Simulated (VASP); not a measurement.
# Al16AgH48 (a cell with a defect) in VASP: single point with HSE06

Aim: the single point of Al16AgH48 (a cell with a defect) with HSE06.

Program: VASP 6.6.1. These are calculated values, not measurements. Logs are shortened: lines on timing, memory, paths and dates and some standing lists are left out, and cuts for length are marked.

## Step 1: The cell of the first run

The cell holds a defect, 65 atoms: a = 9.021 Å, b = 9.021 Å, c = 9.021 Å, α = 90.00°, β = 90.00°, γ = 90.00°.

## Step 2: Single point, HSE06

POSCAR

```
Al16AgH48
1.0
    9.0210275700      0.0000000000      0.0000000000
    0.0000000000      9.0210275700      0.0000000000
    0.0000000000      0.0000000000      9.0210275700
Al H Ag
16 48 1
Direct
    0.1377750900      0.3893574800      0.8643880800
    0.1176052700      0.8664252300      0.3859612100
    0.6287176500      0.3805968400      0.3733533100
    0.6160173200      0.8663132900      0.8844653400
    0.3887311000      0.1386182800      0.8643133100
    0.3795339100      0.6295021100      0.3735098200
    0.8656624400      0.1185652800      0.3859714300
    0.8657075000      0.6167478900      0.8842610600
    0.3833244800      0.3840387800      0.6184994900
    0.3536270100      0.8762392300      0.1268624200
    0.8753986000      0.3544740900      0.1267022400
    0.8750574200      0.8760381200      0.6482401000
    0.1376653000      0.1385242600      0.6133730400
    0.1177677300      0.6168477000      0.1362953300
    0.6160836200      0.1185693300      0.1362978600
    0.6283956400      0.6292978200      0.6225914000
   -0.0158867700     -0.0150219700      0.3223689100
   -0.0022337400      0.4990334200      0.8094197000
    0.4981359600     -0.0016037000      0.8096124400
    0.5061251700      0.5070584800      0.3004957200
    0.0092455600      0.0103023000      0.7281879400
    0.0070574400      0.4732809400      0.1932038400
    0.4725998000      0.0078591200      0.1932700100
    0.5052589700      0.5060991100      0.6922416600
    0.0097418300      0.2742946200     -0.0074772000
    0.0065332400      0.8093860600      0.5292186900
    0.5055194500      0.3107530400      0.4965230400
    0.4727005800      0.8094079100     -0.0045159000
   -0.0022840500      0.1934402600      0.5036752500
   -0.0158115100      0.6804403800      0.0177730700
    0.4984888900      0.1935232200      0.0042331200
    0.5059241100      0.7022805200      0.4961479500
    0.2736899700      0.0104816500     -0.0072006700
    0.3098129700      0.5061985900      0.4965695100
    0.8085756600      0.0077648600      0.5293917200
    0.8088417900      0.4732126700     -0.0049862100
    0.1925142700     -0.0016566500      0.5039917400
    0.1927416800      0.4991666800      0.0043046800
    0.6797365900     -0.0149853300      0.0177758100
    0.7015051900      0.5069661100      0.4960216100
    0.2727170800      0.2734286100      0.9288890400
    0.2519260600      0.7511640800      0.4491978800
    0.7505678400      0.2531151600      0.4489960100
    0.7328069700      0.7334220600      0.9573321000
    0.2599711100      0.2607220600      0.5394646300
    0.2283656400      0.7521517600      0.0603256600
    0.7513945700      0.2291339700      0.0602326300
    0.7548940300      0.7561583800      0.5642033900
    0.2599833600      0.4630355400      0.7419424000
    0.2283700400      0.9427696300      0.2509660400
    0.7554873700      0.4389183300      0.2466635200
    0.7509942600      0.9425409600      0.7735747300
    0.2724597700      0.0740902000      0.7296356700
    0.2521633100      0.5538378000      0.2516451400
    0.7328430000      0.0456161800      0.2691551800
    0.7503375900      0.5536211200      0.7499221600
    0.4625407600      0.2607475900      0.7419083200
    0.4378530500      0.7564511900      0.2470948600
    0.9418543600      0.2291593500      0.2507486200
    0.9416531600      0.7519534300      0.7735038200
    0.0732226800      0.2733153000      0.7295226800
    0.0447104200      0.7336476400      0.2690602900
    0.5531087200      0.2530999400      0.2515051300
    0.5527265200      0.7511228500      0.7500828900
    0.0787456400      0.0790412700     -0.0769913800
```

INCAR.step1

```
PREC = Accurate ; ENCUT = 520
EDIFF = 1E-5 ; ISMEAR = 0
SIGMA = 0.01 ; LREAL = Auto
LASPH = True ; NELM = 60
ALGO = Normal ; ISIF = 2
LWAVE = True ; LCHARG = False
NBANDS = 92 ; GGA = PE
NELECT = 106.0 ; LUSENCCL = False
```

INCAR.step2

```
PREC = Accurate ; ENCUT = 520
EDIFF = 1E-7 ; ISMEAR = 0
SIGMA = 0.01 ; LREAL = Auto
LASPH = True ; NELM = 60
ALGO = Normal ; ISIF = 2
LWAVE = False ; LCHARG = False
GGA = PE ; LHFCALC = True
HFSCREEN = 0.2079 ; PRECFOCK = Fast
NBANDS = 92 ; ISTART = 1
NELECT = 106.0 ; LUSENCCL = False
```

KPOINTS

```
regular mesh
0
Gamma
  1 1 1
```

Potentials or basis: VASP PAW PBE potentials, release 64 (Al, H, Ag).

Started as:

```sh
cat potpaw_PBE.64/Al/POTCAR potpaw_PBE.64/H/POTCAR potpaw_PBE.64/Ag/POTCAR > POTCAR
cp INCAR.step1 INCAR
mpirun -np 1 vasp_gam > vasp.out
cp INCAR.step2 INCAR
mpirun -np 1 vasp_gam > vasp.out
```

OUTCAR:

```text
PREC = Accurate
   ENCUT = 520
   EDIFF = 1E-7
   ISMEAR = 0
   LREAL = Auto
   LASPH = True
   NELM = 60
   ISIF = 2
   GGA = PE
   LHFCALC = True
   HFSCREEN = 0.2079
   PRECFOCK = Fast
   ISTART = 1
   NELECT = 106.0

 ion  position               nearest neighbor table
   1  0.138  0.389  0.864-  18 1.68  38 1.68  49 1.70  41 1.71  61 1.71  25 1.94  65 2.90   9 3.14
                             5 3.20  13 3.20  14 3.20   8 3.20  11 3.36
   2  0.118  0.866  0.386-  42 1.70  17 1.71  26 1.71  50 1.72  62 1.73  37 1.73  10 3.16  14 3.18
                             6 3.19  13 3.20   7 3.22  12 3.22
   3  0.629  0.381  0.373-  27 1.69  51 1.70  40 1.72  20 1.72  63 1.73  43 1.73   9 3.13  11 3.16
                            16 3.18   6 3.18   7 3.19  15 3.19
   4  0.616  0.866  0.884-  64 1.70  39 1.71  28 1.71  52 1.72  44 1.73  19 1.73  12 3.16   8 3.18
                            16 3.19   5 3.20  15 3.22  10 3.22
   5  0.389  0.139  0.864-  19 1.68  31 1.68  57 1.70  41 1.71  53 1.71  33 1.94  65 2.90   9 3.13
                             1 3.20  13 3.20  15 3.20   4 3.20  10 3.36
   6  0.380  0.630  0.374-  34 1.69  58 1.70  32 1.72  20 1.72  54 1.73  42 1.73   9 3.13  10 3.16
                            16 3.18   3 3.18   2 3.19  14 3.19
   7  0.866  0.119  0.386-  43 1.70  17 1.71  35 1.71  59 1.72  55 1.73  29 1.73  11 3.16  15 3.18
                             3 3.19  13 3.20   2 3.22  12 3.22
   8  0.866  0.617  0.884-  56 1.70  30 1.71  36 1.71  60 1.72  44 1.73  18 1.73  12 3.16   4 3.18
                            16 3.19   1 3.20  14 3.22  11 3.22
   9  0.383  0.384  0.618-  27 1.69  34 1.69  24 1.69  45 1.73  49 1.73  57 1.73  16 3.13   6 3.13
[... 61 lines left out ...]
  63  0.553  0.253  0.252-  15 1.70   3 1.73
  64  0.553  0.751  0.750-   4 1.70  16 1.73
  65  0.079  0.079  0.923-  21 1.97  33 1.97  25 1.97  13 2.89   5 2.90   1 2.90

  LATTYP: Found a simple cubic cell.
 ALAT       =     9.0210275700

  Lattice vectors:

 A1 = (   9.0210275700,   0.0000000000,   0.0000000000)
 A2 = (   0.0000000000,   9.0210275700,   0.0000000000)
 A3 = (   0.0000000000,   0.0000000000,   9.0210275700)

Analysis of symmetry for initial positions (statically):
=====================================================================
 Subroutine PRICEL returns:
 Original cell was already a primitive cell.

 Routine SETGRP: Setting up the symmetry group for a
 simple cubic supercell.

 Subroutine GETGRP returns: Found  1 space group operations
 (whereof  1 operations were pure point group operations)
 out of a pool of 48 trial point group operations.

The static configuration has the point symmetry C_1 .

Analysis of symmetry for dynamics (positions and initial velocities):
=====================================================================
 Subroutine PRICEL returns:
 Original cell was already a primitive cell.

 Routine SETGRP: Setting up the symmetry group for a
 simple cubic supercell.

 Subroutine GETGRP returns: Found  1 space group operations
 (whereof  1 operations were pure point group operations)
 out of a pool of 48 trial point group operations.

The dynamic configuration has the point symmetry C_1 .

 Subroutine INISYM returns: Found  1 space group operations
 (whereof  1 operations are pure point group operations),
 and found     1 'primitive' translations

----------------------------------------------------------------------------------------

                                     Primitive cell

  volume of cell :     734.1216

  direct lattice vectors                    reciprocal lattice vectors
     9.021027570  0.000000000  0.000000000     0.110852117  0.000000000  0.000000000
     0.000000000  9.021027570  0.000000000     0.000000000  0.110852117  0.000000000
     0.000000000  0.000000000  9.021027570     0.000000000  0.000000000  0.110852117

  length of vectors
[... 159 lines left out ...]
 ===========================================

 Found      1 irreducible k-points:

 Following reciprocal coordinates:
            Coordinates               Weight
  0.000000  0.000000  0.000000      1.000000
   k-points           NKPTS =      1   k-points in BZ     NKDIM =      1   number of bands    NBANDS=     92
   number of dos      NEDOS =    301   number of ions     NIONS =     65
   total plane-waves  NPLWV = 343000
   dimension x,y,z NGX =    70 NGY =   70 NGZ =   70
   dimension x,y,z NGXF=   140 NGYF=  140 NGZF=  140
   ions per type =              16  48   1
   NGX,Y,Z   is equivalent  to a cutoff of  12.90, 12.90, 12.90 a.u.
   NGXF,Y,Z  is equivalent  to a cutoff of  25.80, 25.80, 25.80 a.u.
 SYSTEM =  unknown system
   PREC   = accura    normal or accurate (medium, high low for compatibility)
   ISTART =      1    job   : 0-new  1-cont  2-samecut
   ICHARG =      0    charge: 1-file 2-atom 10-const
   ISPIN  =      1    spin polarized calculation?
   LNONCOLLINEAR =      F non collinear calculations
   LSORBIT =      F    spin-orbit coupling
   LASPH  =      T    aspherical Exc in radial PAW
   ENCUT  =  520.0 eV  38.22 Ry    6.18 a.u.  16.77 16.77 16.77*2*pi/ulx,y,z
   NELM   =     60;   NELMIN=  2; NELMDL=  0     # of ELM steps
   EDIFF  = 0.1E-06   stopping-criterion for ELM
   LREAL  =      T    real-space projection
   EDIFFG = 0.1E-05   stopping-criterion for IOM
   NSW    =      0    number of steps for IOM
   IBRION =     -1    ionic relax: 0-MD 1-quasi-New 2-CG
   NFREE  =      0    steps in history (QN), initial steepest desc. (CG)
   ISIF   =      2    stress and relaxation
   ISYM   =      3    0-nonsym 1-usesym 2-fastsym
   POTIM  = 0.5000    time-step for ionic-motion
   TEBEG  =    0.0;   TEEND  =   0.0 temperature during run
   PSTRESS=    0.0 pullay stress
   NELECT =     106.0000    total number of electrons
   NUPDOWN=      -1.0000    fix difference up-down
   EMIN   =  10.00;   EMAX   =-10.00  energy-range for DOS
   EFERMI =   0.00;   METHOD = LEGACY
   ISMEAR =     0;   SIGMA  =   0.01  broadening in eV -4-tet -1-fermi 0-gaus
   EFERMI_NEDOS =   21; number of points for ismear=-14 and -15
   IALGO  =     38    algorithm
   IMIX   =      1    mixing-type and parameters
     AMIX     =   0.40;   BMIX     =  1.00
     AMIX_MAG =   1.60;   BMIX_MAG =  1.00
  volume/ion in A,a.u.               =      11.29        76.22
  Fermi-wavevector in a.u.,A,eV,Ry     =   0.858857  1.623004 10.036134  0.737635
  Thomas-Fermi vector in A             =   1.976124
   LORBIT       =      0    0 simple, 1 ext, 2 COOP (PROOUT), +10 PAW based schemes
   GGA     = PE    functional components
   LHFCALC =     T    Hartree Fock is set to
   PRECFOCK=fast      Normal, Fast or Accurate (Low or Medium for compatibility)
   ENCUT4O =  -1.0   cutoff for four orbital integrals eV
   NKREDX  =     1    reduce k-point grid by
   NKREDY  =     1    reduce k-point grid by
   NKREDZ  =     1    reduce k-point grid by
   AEXX    =    0.2500 exact exchange contribution
   HFSCREEN=    0.2079 screening length (either q_TF or 0.3 A-1)
   HFSCREENC=   0.2079 screening length for correlation (either q_TF or 0.3 A-1)
   ENCUTFOCK=  -1.0 apply spherical cutoff to Coloumb kernel
   IVDW    =     0    specifies the selected vdW correction
   LEPSILON=     F    determine dielectric tensor
   LRPA    =     F    only Hartree local field effects (RPA)
 non-spin polarized calculation
 Gauss-broadening in eV      SIGMA  =   0.01
  energy-cutoff  :      520.00
  volume of cell :      734.12
 maximum number of plane-waves:      9919
 NGX is ok and might be reduce to    70
  NGX = 36; NGY = 36; NGZ = 36

 number of electron     106.0000003 magnetization

 Free energy of the ion-electron system (eV)
  ---------------------------------------------------
  ext. energy  EPLUGINS =         0.00000000
  ---------------------------------------------------
  free energy    TOTEN  =      -257.42085110 eV

  energy without entropy =     -257.42085110  energy(sigma->0) =     -257.42085110

 E-fermi :  -0.6414     XC(G=0):  -6.1325

 val. band max:       -0.7420943945   @ k =   0.0000   0.0000   0.0000
 cond. band min:       2.9676166144   @ k =   0.0000   0.0000   0.0000
 fundamental gap:      3.7097110088
 Fermi energy:        -0.6413861594

 k-point     1 :       0.0000    0.0000    0.0000
  band No.  band energies     occupation
      1     -10.5794      2.00000
      2      -9.4400      2.00000
      3      -9.1437      2.00000
      4      -9.1433      2.00000
      5      -9.1423      2.00000
      6      -9.1316      2.00000
[... 57 lines left out ...]
     64       5.0855      0.00000
     65       5.8506      0.00000
 [bands above 65 left out]

------------------------ aborting loop because EDIFF is reached ----------------------------------------

  FORCE on cell =-STRESS in cart. coord.  units (eV):
  Direction    XX          YY          ZZ          XY          YZ          ZX
  --------------------------------------------------------------------------------------
  -------------------------------------------------------------------------------------
  Total       -7.4339528     -7.4494433     -7.4055628      1.9626839     -1.9436059     -1.9331794
  in kB      -16.2241648    -16.2579720    -16.1622054      4.2834421     -4.2418057     -4.2190503
  external PRESSURE =     -16.2147807 kB  Pullay stress =       0.0000000 kB

 VOLUME and BASIS-vectors are now :
 -----------------------------------------------------------------------------
  energy-cutoff  :      520.00
  volume of cell :      734.12
      direct lattice vectors                 reciprocal lattice vectors
     9.021027570  0.000000000  0.000000000     0.110852117  0.000000000  0.000000000
     0.000000000  9.021027570  0.000000000     0.000000000  0.110852117  0.000000000
     0.000000000  0.000000000  9.021027570     0.000000000  0.000000000  0.110852117

 POSITION                                       TOTAL-FORCE (eV/Angst)
 -----------------------------------------------------------------------------------
      1.24287      3.51240      7.79767         0.017071      0.156226     -0.017626
      1.06092      7.81605      3.48177        -0.009148      0.006674      0.038842
      5.67168      3.43337      3.36803        -0.003326      0.001605      0.000266
      5.55711      7.81504      7.97879        -0.038833      0.009667      0.006242
      3.50675      1.25048      7.79699         0.156095      0.017490     -0.017327
      3.42379      5.67876      3.36944         0.006444     -0.004602      0.003557
[... 57 lines left out ...]
      4.98616      6.77590      6.76652         0.087010      0.009700      0.020846
      0.71037      0.71303      8.32649        -0.243287     -0.241087      0.241823
 -----------------------------------------------------------------------------------
    total drift:                               -0.035674     -0.040197      0.012071

  FREE ENERGIE OF THE ION-ELECTRON SYSTEM (eV)
  ---------------------------------------------------
  free  energy   TOTEN  =      -257.4208511001 eV

  energy  without entropy=     -257.4208511001  energy(sigma->0) =     -257.42085110
```

Wall time 2.5 min (1 × NVIDIA H100 80GB with 1 thread of AMD EPYC 7R13 (Zen 3), shared host); peak memory 1.5 GiB.

What came out:

```
Free energy   : -257.4209 eV
Largest force : 0.419 eV/Å
```

Forces in eV/Å, atoms in the order of the input:
```
Al   0.017  0.156 -0.018
Al  -0.009  0.007  0.039
Al  -0.003  0.002  0.000
Al  -0.039  0.010  0.006
Al   0.156  0.017 -0.017
Al   0.006 -0.005  0.004
Al   0.000 -0.006  0.034
Al   0.004 -0.036  0.007
Al   0.038  0.040 -0.032
Al   0.055 -0.008  0.006
Al  -0.007  0.048  0.005
Al  -0.007 -0.004 -0.050
Al   0.019  0.020 -0.155
Al  -0.006 -0.034  0.000
Al  -0.031 -0.004  0.000
Al   0.000  0.000  0.002
H    0.006  0.006  0.058
H    0.046 -0.009  0.068
H   -0.007  0.042  0.068
H   -0.005 -0.004  0.088
H   -0.037 -0.038 -0.241
H   -0.019  0.016 -0.064
H    0.013 -0.020 -0.063
H    0.000 -0.001 -0.094
H   -0.038  0.243  0.038
H   -0.019  0.064 -0.013
H   -0.002  0.091 -0.001
H    0.012  0.064  0.019
H    0.044 -0.070  0.007
H    0.007 -0.056 -0.002
H   -0.008 -0.070 -0.045
H   -0.006 -0.086  0.003
H    0.242 -0.038  0.037
H    0.092 -0.003  0.001
H    0.064 -0.020 -0.015
H    0.062  0.015  0.020
H   -0.071  0.042  0.003
H   -0.069 -0.009 -0.048
H   -0.057  0.005 -0.002
H   -0.088 -0.004  0.003
H   -0.027 -0.029 -0.076
H   -0.022  0.011 -0.087
H    0.009 -0.022 -0.086
H    0.005  0.008 -0.072
H   -0.022 -0.023  0.096
H    0.011  0.001  0.074
H    0.000  0.010  0.074
H   -0.004 -0.007  0.086
H   -0.023 -0.093  0.024
H    0.009 -0.078 -0.003
H   -0.009 -0.088  0.008
H    0.003 -0.077 -0.009
H   -0.029  0.077  0.026
H   -0.023  0.085 -0.016
H    0.005  0.074 -0.003
H    0.013  0.086  0.021
H   -0.096 -0.023  0.023
H   -0.087 -0.008  0.003
H   -0.075  0.010 -0.002
H   -0.075  0.001 -0.010
H    0.077 -0.029  0.026
H    0.073  0.006 -0.003
H    0.085 -0.022 -0.012
H    0.087  0.010  0.021
Ag  -0.243 -0.241  0.242
```

Levels at points of the mesh, in eV from the Fermi level:
| k point | band 49 | band 50 | band 51 | band 52 | band 53 | band 54 | band 55 | band 56 | band 57 | band 58 |
| --- | --- | --- | --- | --- | --- | --- | --- | --- | --- | --- |
| (0.00, 0.00, 0.00) | -1.45 | -1.37 | -1.37 | -0.10 | -0.10 | 3.61 | 4.03 | 4.03 | 4.06 | 4.12 |

Caveat: the k points lie up to 0.70 Å⁻¹ apart; the cell carries a net charge on a neutralising background, which shifts energy and pressure; the cell is charged against a uniform background, so pressure and absolute levels hang on convention; the PAW data sets were made with another functional, which shifts forces and pressure a little.
